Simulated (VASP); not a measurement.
# YN: molecular dynamics, part 2 of 3

How do the atoms of YN move at these temperatures? The start is a cell from a database of measured crystal structures.

VASP 6.6.1; PBE; plane waves and PAW (Y_sv, N).

So far. Step 2 (Relax the host): The run ended after 3 ionic steps, 0.004 eV below its first step, once forces and stress met EDIFFG = -0.02.

## Step 3: Molecular dynamics

System of this step: YN. It takes space group Fm-3m (No. 225, cubic). Conventional cell: a = 4.905 Å, b = 4.905 Å, c = 4.905 Å, α = 90.00°, β = 90.00°, γ = 90.00°. Y has 6 N at 2.45 Å nearest. Nearest to N lie 6 Y at 2.45 Å. Farther neighbours and most contacts between anions are not listed.

Few k-points, a looser threshold and, at fixed cell, a modest cutoff make many steps affordable, at some cost in the accuracy of forces and more in that of pressure. The electronic smearing is set to the highest ionic temperature of the stage, and to no less than 300 K.

File INCAR:

```
SYSTEM = YN
PREC = Normal
ENCUT = 340
EDIFF = 1E-04
NELM = 120
ISMEAR = -1
SIGMA = 0.1551
LREAL = Auto
ALGO = VeryFast
GGA = PE
NBANDS = 120
LWAVE = .FALSE.
LCHARG = .FALSE.
NCORE = 4
IBRION = 0
NSW = 250
POTIM = 1
TEBEG = 1800
TEEND = 1800
ISYM = 0
ISIF = 2
NELMIN = 4
MAXMIX = 40
NBLOCK = 1
RANDOM_SEED = 532401 0 0
NWRITE = 1
MDALGO = 1
ANDERSEN_PROB = 0
```

File POSCAR:

```
YN
1.0
    0.0000000000      4.9049660814      4.9049660814
    4.9049660814      0.0000000000      4.9049660814
    7.3574491221      7.3574491221      0.0000000000
Y N
12 12
Direct
    0.0000000000      0.0000000000      0.0000000000
    0.0000000000      0.0000000000      0.3333333333
    0.0000000000      0.0000000000      0.6666666667
    0.0000000000      0.5000000000      0.0000000000
    0.0000000000      0.5000000000      0.3333333333
    0.0000000000      0.5000000000      0.6666666667
    0.5000000000      0.0000000000      0.0000000000
    0.5000000000      0.0000000000      0.3333333333
    0.5000000000      0.0000000000      0.6666666667
    0.5000000000      0.5000000000      0.0000000000
    0.5000000000      0.5000000000      0.3333333333
    0.5000000000      0.5000000000      0.6666666667
    0.2500000000      0.2500000000      0.1666666667
    0.2500000000      0.2500000000      0.5000000000
    0.2500000000      0.2500000000      0.8333333333
    0.2500000000      0.7500000000      0.1666666667
    0.2500000000      0.7500000000      0.5000000000
    0.2500000000      0.7500000000      0.8333333333
    0.7500000000      0.2500000000      0.1666666667
    0.7500000000      0.2500000000      0.5000000000
    0.7500000000      0.2500000000      0.8333333333
    0.7500000000      0.7500000000      0.1666666667
    0.7500000000      0.7500000000      0.5000000000
    0.7500000000      0.7500000000      0.8333333333
```

File KPOINTS:

```
Automatic mesh
0
Gamma
1 1 1
0 0 0
```

PAW data sets: Y_sv and N (PBE family, release 64).

On the command line:

```bash
$ mpirun -np 4 vasp_gam
```

What it wrote:

```text
[banner, memory and clock lines left out]
running    4 mpi-ranks, on    1 nodes
 distrk:  each k-point on    4 cores,    1 groups
 distr:  one band on    4 cores,    1 groups

 POSCAR found type information on POSCAR Y N
 POSCAR found :  2 types and      24 ions
 LDA part: xc-table for (Slater+PW92), standard interpolation
 POSCAR, INCAR and KPOINTS ok, starting setup
 FFT: planning ... GRIDC
 FFT: planning ... GRID_SOFT
 FFT: planning ... GRID
 WAVECAR not read
 prediction of wavefunctions initialized - no I/O
 entering main loop
       N       E                     dE             d eps       ncg     rms          rms(c)
RMM:   1     0.222407760495E+04    0.22241E+04   -0.74650E+04   120   0.103E+03
RMM:   2     0.507879226334E+03   -0.17162E+04   -0.23625E+04   120   0.299E+02
RMM:   3     0.334743908740E+02   -0.47440E+03   -0.88393E+03   120   0.178E+02
RMM:   4    -0.270112532341E+02   -0.60486E+02   -0.23311E+03   120   0.113E+02
RMM:   5    -0.133739967883E+03   -0.10673E+03   -0.97344E+02   120   0.540E+01
RMM:   6    -0.199460322502E+03   -0.65720E+02   -0.51338E+02   120   0.448E+01
RMM:   7    -0.227984973630E+03   -0.28525E+02   -0.26438E+02   120   0.262E+01
RMM:   8    -0.247624873159E+03   -0.19640E+02   -0.14007E+02   120   0.219E+01
RMM:   9    -0.258725202433E+03   -0.11100E+02   -0.10907E+02   417   0.130E+01
RMM:  10    -0.260208710397E+03   -0.14835E+01   -0.13133E+01   421   0.455E+00
RMM:  11    -0.260477088146E+03   -0.26838E+00   -0.22874E+00   418   0.214E+00
RMM:  12    -0.260542103288E+03   -0.65015E-01   -0.58171E-01   414   0.104E+00    0.104E+02
RMM:  13    -0.217402779202E+03    0.43139E+02   -0.28225E+02   413   0.256E+01    0.122E+02
RMM:  14    -0.216271313102E+03    0.11315E+01   -0.11110E+01   383   0.613E+00    0.104E+02
RMM:  15    -0.215151452991E+03    0.11199E+01   -0.11704E+01   360   0.627E+00    0.717E+00
RMM:  16    -0.214838561007E+03    0.31289E+00   -0.20467E+00   351   0.238E+00    0.412E+00
RMM:  17    -0.214870182559E+03   -0.31622E-01   -0.49527E-01   345   0.107E+00    0.250E+00
RMM:  18    -0.214881988356E+03   -0.11806E-01   -0.19785E-01   377   0.614E-01    0.139E+00
RMM:  19    -0.214889553029E+03   -0.75647E-02   -0.68113E-02   369   0.408E-01    0.799E-01
RMM:  20    -0.214890484276E+03   -0.93125E-03   -0.30143E-02   351   0.321E-01    0.323E-01
RMM:  21    -0.214891367776E+03   -0.88350E-03   -0.13211E-02   366   0.172E-01    0.181E-01
RMM:  22    -0.214891704587E+03   -0.33681E-03   -0.41079E-03   296   0.868E-02    0.134E-01
RMM:  23    -0.214891804365E+03   -0.99778E-04   -0.15315E-03   257   0.523E-02    0.115E-01
RMM:  24    -0.214891789066E+03    0.15298E-04   -0.47573E-04   219   0.475E-02
      1 T=  1800. E= -.20954038E+03 F= -.21489179E+03 E0= -.21452686E+03  EK= 0.53514E+01 SP= 0.00E+00 SK= 0.00E+00
 bond charge predicted
       N       E                     dE             d eps       ncg     rms          rms(c)
RMM:   1    -0.214834358729E+03    0.57446E-01   -0.12854E+01   240   0.904E+00    0.104E+00
RMM:   2    -0.214869432933E+03   -0.35074E-01   -0.44636E-01   285   0.204E+00    0.119E+00
RMM:   3    -0.214879326665E+03   -0.98937E-02   -0.12018E-01   404   0.675E-01    0.161E+00
RMM:   4    -0.214882521945E+03   -0.31953E-02   -0.23671E-02   396   0.282E-01    0.169E+00
RMM:   5    -0.214886452400E+03   -0.39305E-02   -0.84406E-03   394   0.180E-01    0.215E+00
RMM:   6    -0.214890452327E+03   -0.39999E-02   -0.16506E-01   377   0.879E-01    0.260E+00
RMM:   7    -0.214886081902E+03    0.43704E-02   -0.64974E-03   310   0.229E-01    0.211E+00
RMM:   8    -0.214878486166E+03    0.75957E-02   -0.13645E-02   276   0.289E-01    0.723E-01
RMM:   9    -0.214878353317E+03    0.13285E-03   -0.15919E-02   289   0.279E-01    0.487E-01
RMM:  10    -0.214877902523E+03    0.45079E-03   -0.21468E-03   277   0.124E-01    0.610E-02
RMM:  11    -0.214877981551E+03   -0.79028E-04   -0.82292E-04   299   0.615E-02
      2 T=  1795. E= -.20954113E+03 F= -.21487798E+03 E0= -.21451327E+03  EK= 0.53368E+01 SP= 0.00E+00 SK= 0.00E+00
[... from here on, the cycles between the ionic steps are left out ...]
      5 T=  1730. E= -.20954218E+03 F= -.21468453E+03 E0= -.21432477E+03  EK= 0.51423E+01 SP= 0.00E+00 SK= 0.00E+00
      9 T=  1548. E= -.20953986E+03 F= -.21414295E+03 E0= -.21380174E+03  EK= 0.46031E+01 SP= 0.00E+00 SK= 0.00E+00
     13 T=  1314. E= -.20953862E+03 F= -.21344617E+03 E0= -.21313807E+03  EK= 0.39075E+01 SP= 0.00E+00 SK= 0.00E+00
     17 T=  1098. E= -.20953766E+03 F= -.21280268E+03 E0= -.21254352E+03  EK= 0.32650E+01 SP= 0.00E+00 SK= 0.00E+00
     21 T=   950. E= -.20953740E+03 F= -.21236312E+03 E0= -.21215820E+03  EK= 0.28257E+01 SP= 0.00E+00 SK= 0.00E+00
     25 T=   874. E= -.20953852E+03 F= -.21213573E+03 E0= -.21198353E+03  EK= 0.25972E+01 SP= 0.00E+00 SK= 0.00E+00
     29 T=   830. E= -.20953816E+03 F= -.21200434E+03 E0= -.21189780E+03  EK= 0.24662E+01 SP= 0.00E+00 SK= 0.00E+00
     33 T=   777. E= -.20953923E+03 F= -.21184796E+03 E0= -.21177425E+03  EK= 0.23087E+01 SP= 0.00E+00 SK= 0.00E+00
     37 T=   707. E= -.20953880E+03 F= -.21164119E+03 E0= -.21159102E+03  EK= 0.21024E+01 SP= 0.00E+00 SK= 0.00E+00
     41 T=   646. E= -.20953882E+03 F= -.21145856E+03 E0= -.21142399E+03  EK= 0.19197E+01 SP= 0.00E+00 SK= 0.00E+00
     45 T=   629. E= -.20953960E+03 F= -.21140831E+03 E0= -.21138453E+03  EK= 0.18687E+01 SP= 0.00E+00 SK= 0.00E+00
     49 T=   677. E= -.20954129E+03 F= -.21155273E+03 E0= -.21153225E+03  EK= 0.20114E+01 SP= 0.00E+00 SK= 0.00E+00
     53 T=   778. E= -.20954030E+03 F= -.21185343E+03 E0= -.21184219E+03  EK= 0.23131E+01 SP= 0.00E+00 SK= 0.00E+00
     57 T=   898. E= -.20954112E+03 F= -.21221076E+03 E0= -.21220229E+03  EK= 0.26696E+01 SP= 0.00E+00 SK= 0.00E+00
     61 T=  1004. E= -.20954136E+03 F= -.21252686E+03 E0= -.21251984E+03  EK= 0.29855E+01 SP= 0.00E+00 SK= 0.00E+00
     65 T=  1085. E= -.20954094E+03 F= -.21276533E+03 E0= -.21275896E+03  EK= 0.32244E+01 SP= 0.00E+00 SK= 0.00E+00
     69 T=  1156. E= -.20954065E+03 F= -.21297834E+03 E0= -.21297257E+03  EK= 0.34377E+01 SP= 0.00E+00 SK= 0.00E+00
[...]
WARNING in EDDRMM: call to ZHEGV failed, returncode =   6  3     76
     73 T=  1254. E= -.20954010E+03 F= -.21326757E+03 E0= -.21326189E+03  EK= 0.37275E+01 SP= 0.00E+00 SK= 0.00E+00
     77 T=  1383. E= -.20954087E+03 F= -.21365343E+03 E0= -.21364726E+03  EK= 0.41126E+01 SP= 0.00E+00 SK= 0.00E+00
     81 T=  1510. E= -.20954143E+03 F= -.21402968E+03 E0= -.21402260E+03  EK= 0.44883E+01 SP= 0.00E+00 SK= 0.00E+00
     85 T=  1589. E= -.20954183E+03 F= -.21426716E+03 E0= -.21425833E+03  EK= 0.47253E+01 SP= 0.00E+00 SK= 0.00E+00
     89 T=  1595. E= -.20954240E+03 F= -.21428470E+03 E0= -.21427327E+03  EK= 0.47423E+01 SP= 0.00E+00 SK= 0.00E+00
     93 T=  1518. E= -.20954296E+03 F= -.21405457E+03 E0= -.21403978E+03  EK= 0.45116E+01 SP= 0.00E+00 SK= 0.00E+00
     97 T=  1376. E= -.20954258E+03 F= -.21363381E+03 E0= -.21361542E+03  EK= 0.40912E+01 SP= 0.00E+00 SK= 0.00E+00
[...]
WARNING in EDDRMM: call to ZHEGV failed, returncode =   6  3     52
    101 T=  1236. E= -.20954249E+03 F= -.21321625E+03 E0= -.21319488E+03  EK= 0.36738E+01 SP= 0.00E+00 SK= 0.00E+00
    105 T=  1180. E= -.20954213E+03 F= -.21304933E+03 E0= -.21302644E+03  EK= 0.35072E+01 SP= 0.00E+00 SK= 0.00E+00
    109 T=  1234. E= -.20954322E+03 F= -.21321168E+03 E0= -.21318935E+03  EK= 0.36685E+01 SP= 0.00E+00 SK= 0.00E+00
    113 T=  1338. E= -.20954433E+03 F= -.21352215E+03 E0= -.21350146E+03  EK= 0.39778E+01 SP= 0.00E+00 SK= 0.00E+00
    117 T=  1401. E= -.20954420E+03 F= -.21371045E+03 E0= -.21369124E+03  EK= 0.41663E+01 SP= 0.00E+00 SK= 0.00E+00
    121 T=  1381. E= -.20954433E+03 F= -.21365081E+03 E0= -.21363189E+03  EK= 0.41065E+01 SP= 0.00E+00 SK= 0.00E+00
    125 T=  1307. E= -.20954408E+03 F= -.21343041E+03 E0= -.21341023E+03  EK= 0.38863E+01 SP= 0.00E+00 SK= 0.00E+00
    129 T=  1237. E= -.20954389E+03 F= -.21322170E+03 E0= -.21319894E+03  EK= 0.36778E+01 SP= 0.00E+00 SK= 0.00E+00
    133 T=  1200. E= -.20954439E+03 F= -.21311151E+03 E0= -.21308804E+03  EK= 0.35671E+01 SP= 0.00E+00 SK= 0.00E+00
[...]
WARNING in EDDRMM: call to ZHEGV failed, returncode =   6  3     88
    137 T=  1183. E= -.20954507E+03 F= -.21306177E+03 E0= -.21303909E+03  EK= 0.35167E+01 SP= 0.00E+00 SK= 0.00E+00
    141 T=  1163. E= -.20954672E+03 F= -.21300376E+03 E0= -.21298274E+03  EK= 0.34570E+01 SP= 0.00E+00 SK= 0.00E+00
    145 T=  1135. E= -.20954669E+03 F= -.21291973E+03 E0= -.21290200E+03  EK= 0.33730E+01 SP= 0.00E+00 SK= 0.00E+00
    149 T=  1107. E= -.20954716E+03 F= -.21283699E+03 E0= -.21282089E+03  EK= 0.32898E+01 SP= 0.00E+00 SK= 0.00E+00
    153 T=  1083. E= -.20954698E+03 F= -.21276705E+03 E0= -.21275094E+03  EK= 0.32201E+01 SP= 0.00E+00 SK= 0.00E+00
    157 T=  1059. E= -.20954762E+03 F= -.21269691E+03 E0= -.21268023E+03  EK= 0.31493E+01 SP= 0.00E+00 SK= 0.00E+00
    161 T=  1052. E= -.20954718E+03 F= -.21267353E+03 E0= -.21265606E+03  EK= 0.31264E+01 SP= 0.00E+00 SK= 0.00E+00
    165 T=  1095. E= -.20954706E+03 F= -.21280225E+03 E0= -.21278371E+03  EK= 0.32552E+01 SP= 0.00E+00 SK= 0.00E+00
    169 T=  1189. E= -.20954800E+03 F= -.21308184E+03 E0= -.21306135E+03  EK= 0.35338E+01 SP= 0.00E+00 SK= 0.00E+00
    173 T=  1277. E= -.20954949E+03 F= -.21334510E+03 E0= -.21332138E+03  EK= 0.37956E+01 SP= 0.00E+00 SK= 0.00E+00
    177 T=  1299. E= -.20955010E+03 F= -.21341239E+03 E0= -.21338493E+03  EK= 0.38623E+01 SP= 0.00E+00 SK= 0.00E+00
    181 T=  1246. E= -.20954972E+03 F= -.21325308E+03 E0= -.21322209E+03  EK= 0.37034E+01 SP= 0.00E+00 SK= 0.00E+00
    185 T=  1166. E= -.20954902E+03 F= -.21301505E+03 E0= -.21298235E+03  EK= 0.34660E+01 SP= 0.00E+00 SK= 0.00E+00
[...]
WARNING in EDDRMM: call to ZHEGV failed, returncode =   6  3     97
    189 T=  1133. E= -.20954809E+03 F= -.21291642E+03 E0= -.21288388E+03  EK= 0.33683E+01 SP= 0.00E+00 SK= 0.00E+00
    193 T=  1182. E= -.20954857E+03 F= -.21306249E+03 E0= -.21303268E+03  EK= 0.35139E+01 SP= 0.00E+00 SK= 0.00E+00
    197 T=  1285. E= -.20955003E+03 F= -.21336888E+03 E0= -.21334401E+03  EK= 0.38189E+01 SP= 0.00E+00 SK= 0.00E+00
    201 T=  1387. E= -.20955049E+03 F= -.21367530E+03 E0= -.21365621E+03  EK= 0.41248E+01 SP= 0.00E+00 SK= 0.00E+00
    205 T=  1455. E= -.20955055E+03 F= -.21387725E+03 E0= -.21386299E+03  EK= 0.43267E+01 SP= 0.00E+00 SK= 0.00E+00
    209 T=  1473. E= -.20955121E+03 F= -.21392904E+03 E0= -.21391772E+03  EK= 0.43778E+01 SP= 0.00E+00 SK= 0.00E+00
    213 T=  1430. E= -.20955058E+03 F= -.21380329E+03 E0= -.21379342E+03  EK= 0.42527E+01 SP= 0.00E+00 SK= 0.00E+00
    217 T=  1328. E= -.20955028E+03 F= -.21349708E+03 E0= -.21348717E+03  EK= 0.39468E+01 SP= 0.00E+00 SK= 0.00E+00
    221 T=  1189. E= -.20954990E+03 F= -.21308597E+03 E0= -.21307536E+03  EK= 0.35361E+01 SP= 0.00E+00 SK= 0.00E+00
    225 T=  1068. E= -.20954948E+03 F= -.21272538E+03 E0= -.21271385E+03  EK= 0.31759E+01 SP= 0.00E+00 SK= 0.00E+00
    229 T=  1015. E= -.20954938E+03 F= -.21256574E+03 E0= -.21255391E+03  EK= 0.30164E+01 SP= 0.00E+00 SK= 0.00E+00
    233 T=  1045. E= -.20955063E+03 F= -.21265877E+03 E0= -.21264737E+03  EK= 0.31081E+01 SP= 0.00E+00 SK= 0.00E+00
[...]
WARNING in EDDRMM: call to ZHEGV failed, returncode =   6  3     91
    237 T=  1129. E= -.20955239E+03 F= -.21290787E+03 E0= -.21289753E+03  EK= 0.33555E+01 SP= 0.00E+00 SK= 0.00E+00
    241 T=  1191. E= -.20955375E+03 F= -.21309497E+03 E0= -.21308643E+03  EK= 0.35412E+01 SP= 0.00E+00 SK= 0.00E+00
    245 T=  1167. E= -.20955421E+03 F= -.21302430E+03 E0= -.21301758E+03  EK= 0.34701E+01 SP= 0.00E+00 SK= 0.00E+00
    249 T=  1072. E= -.20955298E+03 F= -.21274007E+03 E0= -.21273417E+03  EK= 0.31871E+01 SP= 0.00E+00 SK= 0.00E+00
Information: wavefunction orthogonal band  102  0.8836
Information: wavefunction orthogonal band  110  0.8677
Information: wavefunction orthogonal band  117  0.8596
Information: wavefunction orthogonal band  118  0.8828
 bond charge predicted
 prediction of wavefunctions
       N       E                     dE             d eps       ncg     rms          rms(c)
RMM:   1    -0.212666787123E+03    0.73242E-01   -0.18271E-01   308   0.755E-01    0.122E-01
RMM:   2    -0.212668910152E+03   -0.21230E-02   -0.20239E-02   317   0.320E-01    0.108E-01
RMM:   3    -0.212669299340E+03   -0.38919E-03   -0.41284E-03   372   0.132E-01    0.585E-02
RMM:   4    -0.212669431258E+03   -0.13192E-03   -0.12854E-03   326   0.602E-02    0.533E-02
RMM:   5    -0.212669460732E+03   -0.29474E-04   -0.35443E-04   214   0.349E-02
    250 T=  1048. E= -.20955270E+03 F= -.21266946E+03 E0= -.21266364E+03  EK= 0.31168E+01 SP= 0.00E+00 SK= 0.00E+00
Information: wavefunction orthogonal band  105  0.8442
Information: wavefunction orthogonal band  110  0.8915
Information: wavefunction orthogonal band  120  0.8895
 bond charge predicted
 prediction of wavefunctions
 wavefunctions rotated
```

Elapsed: 22 min, on 4 MPI ranks of AMD EPYC 7R43, shared host; peak memory 0.43 GiB; 88 min of CPU time.

From OUTCAR (step 3):

```text
 Found      1 irreducible k-points:

   k-points           NKPTS =      1   k-points in BZ     NKDIM =      1   number of bands    NBANDS=    120

   dimension x,y,z NGX =    32 NGY =   32 NGZ =   48
   dimension x,y,z NGXF=    64 NGYF=   64 NGZF=   96

   ENCUT  =  340.0 eV  24.99 Ry    5.00 a.u.  10.43 10.43 15.64*2*pi/ulx,y,z

   NELECT =     192.0000    total number of electrons

 E-fermi :   4.8006

 k-point     1 :       0.0000    0.0000    0.0000
  band No.  band energies     occupation
    ...
     92       3.2499      1.99991
     93       3.5320      1.99944
     94       3.6049      1.99910
     95       3.6679      1.99865
     96       3.7101      1.99823
     97       5.7355      0.00481
     98       6.7845      0.00001
     99       6.9586      0.00000
    100       7.4125      0.00000
    101       7.6233      0.00000
    ...

  Total        6.4343546     -5.7460288     -8.2725363      0.5070287     -0.5465348     -0.5797762
  in kB       29.1196598    -26.0045353    -37.4386331      2.2946364     -2.4734272     -2.6238662
  external PRESSURE =     -11.4411695 kB  Pullay stress =       0.0000000 kB

  energy-cutoff  :      340.00
  volume of cell :      354.02
      direct lattice vectors                 reciprocal lattice vectors
     0.000000000  4.904966081  4.904966081    -0.101937504  0.101937504  0.101937504
     4.904966081  0.000000000  4.904966081     0.101937504 -0.101937504  0.101937504
     7.357449122  7.357449122  0.000000000     0.067958336  0.067958336 -0.067958336

 POSITION                                       TOTAL-FORCE (eV/Angst)
 -----------------------------------------------------------------------------------
      4.93108      4.81558      9.69070         0.679935      1.469281      0.838536
      7.45182      2.58878      4.94061        -0.804635     -0.002052      0.157251
      5.03618      5.14457      0.19864        -2.269555     -2.614309     -1.239719
      9.80537      7.37035      2.55888         0.135890     -0.590469     -2.670179
      5.10508      7.39717      7.05582        -1.222456     -0.448877      3.293547
      7.30870      9.64063      7.43081         0.710706      3.029294     -0.006276
      7.36607      9.73528      2.39231        -0.430785      0.457518     -0.858566
      7.34688      4.97575      7.31970        -1.260664     -0.994940     -0.789018
      9.76912      7.50627      7.48104         1.204718     -1.210828     -0.007904
      2.42083      2.39849      4.76324         1.178943      1.422141      0.418593
      4.73043      4.84157      4.91201         1.568905      0.018547     -0.625729
      7.60451      7.41687      4.75836        -6.626856     -0.764705      1.298120
      2.21741      2.27900      2.45378         0.648631     -0.344372      0.535810
      4.52657      4.74439      2.57163         2.226675     -0.593002     -0.405661
      7.19059      7.25076      2.68985        -0.075855     -0.262371     -1.346486
      4.71054      2.48672      5.01137        -0.331179     -1.631345      0.294089
      7.07039      4.91812      4.95526         0.270826     -1.268688      0.608816
      9.54724      7.24346      5.03859         4.484564      1.272277      0.352837
      2.18630      4.63842      5.08878         0.506493      0.210652      0.142701
      4.89577      7.16742      5.01746        -1.688066      0.465913     -1.095934
      7.13909      9.82515      5.07027         1.517730     -0.787201      0.155959
      4.73762      4.63091      7.46222        -0.423747      0.908595      0.252237
      7.38053      7.13713      7.50104        -0.965901      1.661444      0.608788
      9.45392      9.62215      7.66583         0.976800      0.587657      0.093332
 -----------------------------------------------------------------------------------
    total drift:                                0.011119     -0.009841      0.005143

  FREE ENERGIE OF THE ION-ELECTRON SYSTEM (eV)
  ---------------------------------------------------
  free  energy   TOTEN  =      -212.6694607317 eV

  energy  without entropy=     -212.6578139770  energy(sigma->0) =     -212.66363735

[... 3 further parts left out ...]
```

Rows from the run:

```csv
time (fs),T (K),potential (meV/atom),conserved (meV/atom)
1.0,1800,0.0,0.00
18.0,1054,92.5,0.12
34.0,760,128.8,0.04
51.0,723,133.5,0.00
67.0,1119,84.3,-0.02
84.0,1576,27.7,-0.06
101.0,1236,69.8,-0.09
117.0,1401,49.2,-0.16
134.0,1195,74.8,-0.17
150.0,1101,86.4,-0.28
167.0,1138,81.7,-0.30
184.0,1184,75.9,-0.37
200.0,1364,53.6,-0.42
217.0,1328,58.1,-0.41
233.0,1045,93.0,-0.43
250.0,1048,92.6,-0.51
```

Mean square displacement at the end: Y 0.045 Å², N 0.11 Å².

Positions (Å) and forces (eV/Å) at 250.0 fs:

```xyz
24
Lattice="0.000 4.905 4.905 4.905 0.000 4.905 7.357 7.357 0.000" Properties=species:S:1:pos:R:3:forces:R:3 pbc="T T T"
Y     4.931    4.816    9.691    0.680    1.469    0.839
Y     7.452    2.589    4.941   -0.805   -0.002    0.157
Y     5.036    5.145    0.199   -2.270   -2.614   -1.240
Y     9.805    7.370    2.559    0.136   -0.590   -2.670
Y     5.105    7.397    7.056   -1.222   -0.449    3.294
Y     7.309    9.641    7.431    0.711    3.029   -0.006
Y     7.366    9.735    2.392   -0.431    0.458   -0.859
Y     7.347    4.976    7.320   -1.261   -0.995   -0.789
Y     9.769    7.506    7.481    1.205   -1.211   -0.008
Y     2.421    2.398    4.763    1.179    1.422    0.419
Y     4.730    4.842    4.912    1.569    0.019   -0.626
Y     7.605    7.417    4.758   -6.627   -0.765    1.298
N     2.217    2.279    2.454    0.649   -0.344    0.536
N     4.527    4.744    2.572    2.227   -0.593   -0.406
N     7.191    7.251    2.690   -0.076   -0.262   -1.346
N     4.711    2.487    5.011   -0.331   -1.631    0.294
N     7.070    4.918    4.955    0.271   -1.269    0.609
N     9.547    7.243    5.039    4.485    1.272    0.353
N     2.186    4.638    5.089    0.506    0.211    0.143
N     4.896    7.167    5.017   -1.688    0.466   -1.096
N     7.139    9.825    5.070    1.518   -0.787    0.156
N     4.738    4.631    7.462   -0.424    0.909    0.252
N     7.381    7.137    7.501   -0.966    1.661    0.609
N     9.454    9.622    7.666    0.977    0.588    0.093
```

This step gave:

```yaml
electronic_cycles: 1274
electrons: 192
mean_temperature_over_the_second_half: 1197 K
mean_potential_energy_over_the_second_half: -8.879 eV/atom
drift_of_conserved_energy: -2.657 meV/atom/ps
```

(Part 2 of 3 ends here.)

[Lines on the potential files, build, host, timing and source positions are cut from VASP's logs without a mark.]

[Logs are printed without paths, hosts, clocks, repeated set-up lines and the standing remarks that a program may print on its own settings, such as how far it seeks lower states.]

[Hosts, paths, dates, database ids (printed as entryN), source tags and the programs' standing remarks are cut or masked in the printed files.]

[Runs that stopped without an error message from VASP are left out.]
